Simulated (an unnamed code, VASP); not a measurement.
## ZnSe (Stilleite): VASP beside the unnamed code

Wanted: the spread between two codes on one cell, functional and k mesh. The cell is taken from a series of runs on this material, whose earlier steps may have relaxed, scaled, displaced or heated it; both programs get it as it stands.

Main program and level: unnamed code; plane waves, with VASP 6.6.1 beside it; LDA.

**1. Set-up**

It takes space group I-4m2 (No. 119, tetragonal). Conventional cell: a = 3.819 Å, b = 3.819 Å, c = 5.765 Å, α = 90.00°, β = 90.00°, γ = 90.00°. Nearest to Zn lie 4 Se at 2.39 Å. Nearest to Se lie 4 Zn at 2.39 Å. Farther neighbours and most contacts between anions are not listed.

**2. The unnamed code: zone-centre phonons, LDA**

The unnamed code runs on its PAW soft_1 files.

Second derivatives magnify differences that forces hide, and they need a tight electronic threshold.

input.yaml reads:

```yaml
crystal:
  lattice:
    - [0.0, 2.7001651627, 2.8822973205]
    - [2.7001651627, 0.0, 2.8822973205]
    - [2.7001651627, 2.7001651627, 0.0]
  atoms:
    - { symbol: Zn, position: [0.0, 0.0, 0.0] }
    - { symbol: Se, position: [0.75, 0.75, 0.75] }
kpoints:
  mp_grid: { grid: [12, 12, 12] }
hamiltonian:
  xc: lda
  pseudopotentials: { kind: paw, paw: { folder: soft_1 }, xc_functional: pbe }
scf:
  occupations: { method: fixed }
output:
  eigenvalues: true
phonons:
  method: dfpt
  dielectric: true
  rigid_motions: translations
```

Run with:

```bash
$ dft run input.yaml --threads 4 --pin off --max-ram 10240MiB --backend cpu --events-out ev --progress --plain --runs-dir out
```

Numbers of over 12 decimals in the logs are rounded to 6 here.

The log of the run:

```text
Engine: dft, aarch64-unknown-linux-gnu
Pseudopotentials: kind: paw
Pseudopotential: Zn, paw, valence charge 12, recommended cutoff 420 eV (normal), soft_1/Zn.paw
Pseudopotential: Se, paw, valence charge 16, recommended cutoff 420 eV (normal), soft_1/Se.paw
Functional definition: SPW92
  exchange = slater_x
  correlation = pw_c
Crystal: 2 atoms, lattice volume = 42.029 Å³
Basis set: ecut = 420 eV, 821 PW (Γ), exchange–correlation on 54×54×54 points (8 copies of the dense FFT grid, shifted against one another)
Bands: 18, of which v1, the nominal top of the filled ones, is band 14 counted from 1 (13 counted from 0)
Symmetry: 8 space group operations
k-points: 868 of 1728 (irreducible under 1 space group operation, time reversal used)
Non-local potential: Zn, projectors of the file, l = 0: 2, l = 1: 2, l = 2: 3, l = 3: 1
Non-local potential: Se, projectors of the file, l = 0: 2, l = 1: 2, l = 2: 3, l = 3: 1
PAW form: soft (Blöchl's): semilocal exchange-correlation on the pseudo side does not see the compensation charge
PAW frozen core: Zn, regenerated for the run's functional, and the local potential with it (the file was generated under x = pbe(κ = 0.804, μ = 0.219515), c = pbe(β = 0.066725))
PAW frozen core: Se, regenerated for the run's functional, and the local potential with it (the file was generated under x = pbe(κ = 0.804, μ = 0.219515), c = pbe(β = 0.066725))
PAW one-centre angular grid: Zn, 590 points (default); XC on 64 Gauss nodes
PAW one-centre angular grid: Se, 590 points (default); XC on 64 Gauss nodes
Initial density: superposition of atomic densities (chi_scale 0.1, normalization cell, long waves kept (reshape's long-wave potential 0.00 eV rms))
Initial wavefunctions: pseudopotential atomic-orbital guess
Functional: x = slater, c = lda
SCF iter   1: F=—  HF=-8631.176397 eV  |F-HF|=—  |Δ(HF+E_count)|=         —  Δρ=5.99e-2  dr2=9.59e-1  ethr=3.10e-3  ⟨swp⟩=4.2  Hψ=74639  notcnv=0  defer=1410
preconditioner: auto → none  [insulator: Δε(μ)=1.245 eV  Ē_g=13.141 eV  n_scr=14 (ndim 8)  ℏωp=24.3 eV  f_vac=0.028  ε∞_Penn≈4.4]
SCF iter   2: F=—  HF=-8630.930356 eV  |F-HF|=—  |Δ(HF+E_count)|=   2.46e-1  Δρ=2.72e-2  dr2=1.87e-1  ethr=3.10e-3  ⟨swp⟩=3.0  Hψ=34447  notcnv=0  defer=1638
SCF iter   3: F=—  HF=-8630.847300 eV  |F-HF|=—  |Δ(HF+E_count)|=   8.31e-2  Δρ=1.19e-2  dr2=3.13e-2  ethr=6.69e-4  ⟨swp⟩=2.0  Hψ=31212  notcnv=0  defer=1676
SCF iter   4: F=—  HF=-8630.839054 eV  |F-HF|=—  |Δ(HF+E_count)|=   8.25e-3  Δρ=2.73e-3  dr2=1.69e-3  ethr=1.12e-4  ⟨swp⟩=2.6  Hψ=30019  notcnv=0  defer=1726
SCF iter   5: F=—  HF=-8630.839380 eV  |F-HF|=—  |Δ(HF+E_count)|=   3.26e-4  Δρ=9.68e-4  dr2=2.82e-4  ethr=6.05e-6  ⟨swp⟩=2.2  Hψ=27145  notcnv=0  defer=1734
SCF iter   6: F=—  HF=-8630.839418 eV  |F-HF|=—  |Δ(HF+E_count)|=   3.75e-5  Δρ=5.79e-5  dr2=9.83e-7  ethr=1.01e-6  ⟨swp⟩=2.0  Hψ=29513  notcnv=0  defer=1731
SCF iter   7: F=—  HF=-8630.839416 eV  |F-HF|=—  |Δ(HF+E_count)|=   1.32e-6  Δρ=1.79e-5  dr2=1.56e-7  ethr=3.51e-9  ⟨swp⟩=2.0  Hψ=27776  notcnv=0  defer=200
SCF iter   8: F=—  HF=-8630.839416 eV  |F-HF|=—  |Δ(HF+E_count)|=   6.59e-8  Δρ=7.73e-6  dr2=1.26e-8  ethr=5.57e-10  ⟨swp⟩=2.1  Hψ=26977  notcnv=0  defer=200
SCF iter   9: F=—  HF=-8630.839416 eV  |F-HF|=—  |Δ(HF+E_count)|=   2.62e-9  Δρ=9.26e-7  dr2=1.97e-10  ethr=4.51e-11  ⟨swp⟩=2.1  Hψ=20937  notcnv=0  defer=200
SCF iter  10: F=-8630.839416 eV  HF=-8630.839416 eV  |F-HF|=7.28e-12  |Δ(HF+E_count)|=  7.82e-11  Δρ=8.91e-8  dr2=1.12e-12  ethr=1.00e-12  ⟨swp⟩=8.0  Hψ=99376  notcnv=0
SCF 1 converged in 10 iterations: F = -8630.839416 eV  dr2 = 1.12e-12
  greatest PAW one-centre occupation: 1.000 electrons in one spin orbital (limit 2), on the Se atom at site 1 (counted from 0), in its partial waves of l = 2
NSCF: frozen V_eff on 3 k-points
DFPT response loops at Γ: preconditioner auto → none (the input reference at scf.mixing.eps_inf says where Resta's filter doesn't serve); β = 0.50; Broyden in place of MSR1
── the response to a field inside a basis, on 14×14×14 k-points: an SCF that follows is theirs, and a resumed run solves both again ──
Bands: 15, of which v1, the nominal top of the filled ones, is band 14 counted from 1 (13 counted from 0)
k-points: 735
Initial density: handed on by an earlier stage of this run
Initial wavefunctions: pseudopotential atomic-orbital guess (no wavefunctions were taken with the density)
Eigensolver: Dense (735 Hₖ)
SCF iter   1: F=—  HF=-8630.838681 eV  |F-HF|=—  |Δ(HF+E_count)|=         —  Δρ=1.49e-4  dr2=3.02e-6  ethr=1.00e-1
preconditioner: auto → none  [insulator: Δε(μ)=1.329 eV  Ē_g=9.807 eV  n_scr=14 (ndim 8)  ℏωp=24.3 eV  f_vac=0.083  ε∞_Penn≈7.1]
SCF iter   2: F=—  HF=-8630.838680 eV  |F-HF|=—  |Δ(HF+E_count)|=   1.55e-6  Δρ=1.64e-4  dr2=4.88e-6  ethr=1.08e-8
SCF iter   3: F=—  HF=-8630.838681 eV  |F-HF|=—  |Δ(HF+E_count)|=   1.59e-6  Δρ=1.22e-4  dr2=3.62e-6  ethr=1.08e-8
SCF iter   4: F=-8630.838679 eV  HF=-8630.838679 eV  |F-HF|=1.73e-8  |Δ(HF+E_count)|=   1.91e-6  Δρ=1.11e-5  dr2=2.68e-8  ethr=1.08e-8
SCF 1 converged in 4 iterations: F = -8630.838679 eV  dr2 = 2.68e-8
DFPT response loops at Γ: mixed as the last ones told, above
WARN: field response: ε∞ stands inside a basis, on 14×14×14 points; the force constants stand on the 12×12×12 k-mesh, whose period is 11.82 times the interband length at k = (0.0000, 0.0000, 0.0000), direct gap 1.243 eV, under 14: take them and everything formed from them as unconverged, and compare with a denser kpoints.mp_grid
SCF converged after 10 iterations
Free energy (F): -8630.839416 eV
Harris-Foulkes:  -8630.839416 eV  (|F-HF|=7.28e-12)
Internal energy: -8630.839416 eV  (E = F + TS)
E sigma→0 (E₀):  -8630.839416 eV
Fermi energy:    7.426974 eV
--- Per-component energies (eV) ---
  E_band       = -376.232176
  E_kinetic    = 261.475295
  E_local      = -4725.424919  (includes V_loc(G=0)·N_el)
  E_nonlocal   = 471.606000
  E_hartree    = 2188.154100
  E_xc         = -163.520960
  E_vxc        = -143.505121  (∫ρ·V_xc dr)
  E_paw        = -3871.018139  (= ΣΔE_a)
  E_vpaw       = -616.690955  (= ΣTr[D̂ρ^β])
  E_aug_tail   = -0.000695  (compensation charges beyond the density's cutoff)
  E_ewald      = -2795.884602
  E_core_change = 3.774503  (= ΣΔE_core)
  E_smearing   = -0.000000  (= −TS)
  E_closure    = 0.000000  (closes the sum)
  Σ components = -8630.839416   (vs F -8630.839416, Δ=0.00e0)
--- Band table (eV; the first three rows and the last of 868) ---
  k-point 0: bands = [... 10 lower, 0.8027, 7.1310, 7.4270, 7.4270, 8.6701, 13.0423, 13.0423, 13.0615]
  k-point 1: bands = [... 10 lower, 0.8009, 6.4984, 7.1556, 7.3543, 9.3132, 12.9334, 13.1841, 13.2287]
  k-point 2: bands = [... 10 lower, 0.7969, 5.2524, 6.9065, 7.1703, 9.9484, 13.0339, 13.5270, 13.5774]
  k-point 867: bands = [... 10 lower, 0.9777, 1.5303, 6.1215, 6.5594, 9.7610, 13.4279, 13.9121, 15.8991]
--- Phonons (Γ-DFPT): 4 representative perturbations + reference, on 868 of 1728 k-points (Σ response iterations 12) ---
  k mesh reduced under 1 symmetry operation, with k and −k counted as one. Each operation leaves every solved perturbation unchanged. A smaller set is not considered because the run solves the response to a homogeneous field
  ASR residual: 1.261e-4 → 0.000e0 eV/Å²; symmetrization residual: 7.739e-6 eV/Å²
  ASR residual per site (eV/Å²): 1.26e-4 7.08e-5
  Γ frequencies (cm⁻¹): 0.00 0.00 0.00 223.79 223.79 231.12
  ε∞ (high-frequency dielectric tensor):
        7.414622    -0.000000    -0.000000
       -0.000000     7.414622    -0.000000
       -0.000000    -0.000000     7.670441
  ε⁰ (static dielectric tensor: ions relaxed, cell fixed):
        9.704101    -0.000000    -0.000000
       -0.000000     9.704101     0.000000
       -0.000000     0.000000    10.291370
  ε⁰ − ε∞ (ionic part):
        2.289479     0.000000    -0.000000
        0.000000     2.289479     0.000000
       -0.000000     0.000000     2.620928
  softest optical mode at Γ: 223.79 cm⁻¹; the repairs (sum rule, projections) moved no ω² at Γ by more than (0.85 cm⁻¹)²
  Born effective charges Z* (e; rows j = field, columns β = displacement):
    site 0:
         1.87163    0.00000   -0.00000
         0.00000    1.87163   -0.00000
        -0.00000    0.00000    2.06813
    site 1:
        -1.87163   -0.00000    0.00000
        -0.00000   -1.87163    0.00000
         0.00000   -0.00000   -2.06813
  Z* charge neutrality: 1.126e-3 e pre-enforcement
  solved inside a basis spanned on kpoints, on 14×14×14 k-points transformed towards the longest dipole: ε∞ is read to err by 2.0e-2, Z* by 1.8e-2 e (field_mesh: kpoints solves on kpoints); Z* is corrected for what the basis lacks
  optical modes at Γ without the LO–TO term, one row a degenerate level:
      ω (cm⁻¹)  modes    IR ((D/Å)²/amu)
        223.79      2             4.5190
        231.12      1             2.7588
  optical modes at Γ + LO–TO along q̂ = [1.0000, 0.0000, 0.0000]:
      ω (cm⁻¹)  modes    IR ((D/Å)²/amu)
        223.79      1             2.2595
        231.12      1             2.7588
        256.02      1             2.2595
  optical modes at Γ + LO–TO along q̂ = [0.0000, 1.0000, 0.0000]:
      ω (cm⁻¹)  modes    IR ((D/Å)²/amu)
        223.79      1             2.2595
        231.12      1             2.7588
        256.02      1             2.2595
  optical modes at Γ + LO–TO along q̂ = [0.0000, 0.0000, 1.0000]:
      ω (cm⁻¹)  modes    IR ((D/Å)²/amu)
        223.79      2             4.5190
        267.71      1             2.7588
```

Run time: 2.7 min. Hardware: 4 threads of Arm Neoverse V2, shared host; peak memory 3.3 GiB.

[end of part 1 of 2]

[Lines on the potential files, build, host, timing and source positions are cut from VASP's logs without a mark.]

[Logs are printed without paths, hosts, clocks, repeated set-up lines and the standing remarks that a program may print on its own settings, such as how far it seeks lower states.]

[Hosts, paths, dates, database ids (printed as entryN), source tags and the programs' standing remarks are cut or masked in the printed files.]

[VASP runs that did not converge can be left out without a line of their own.]
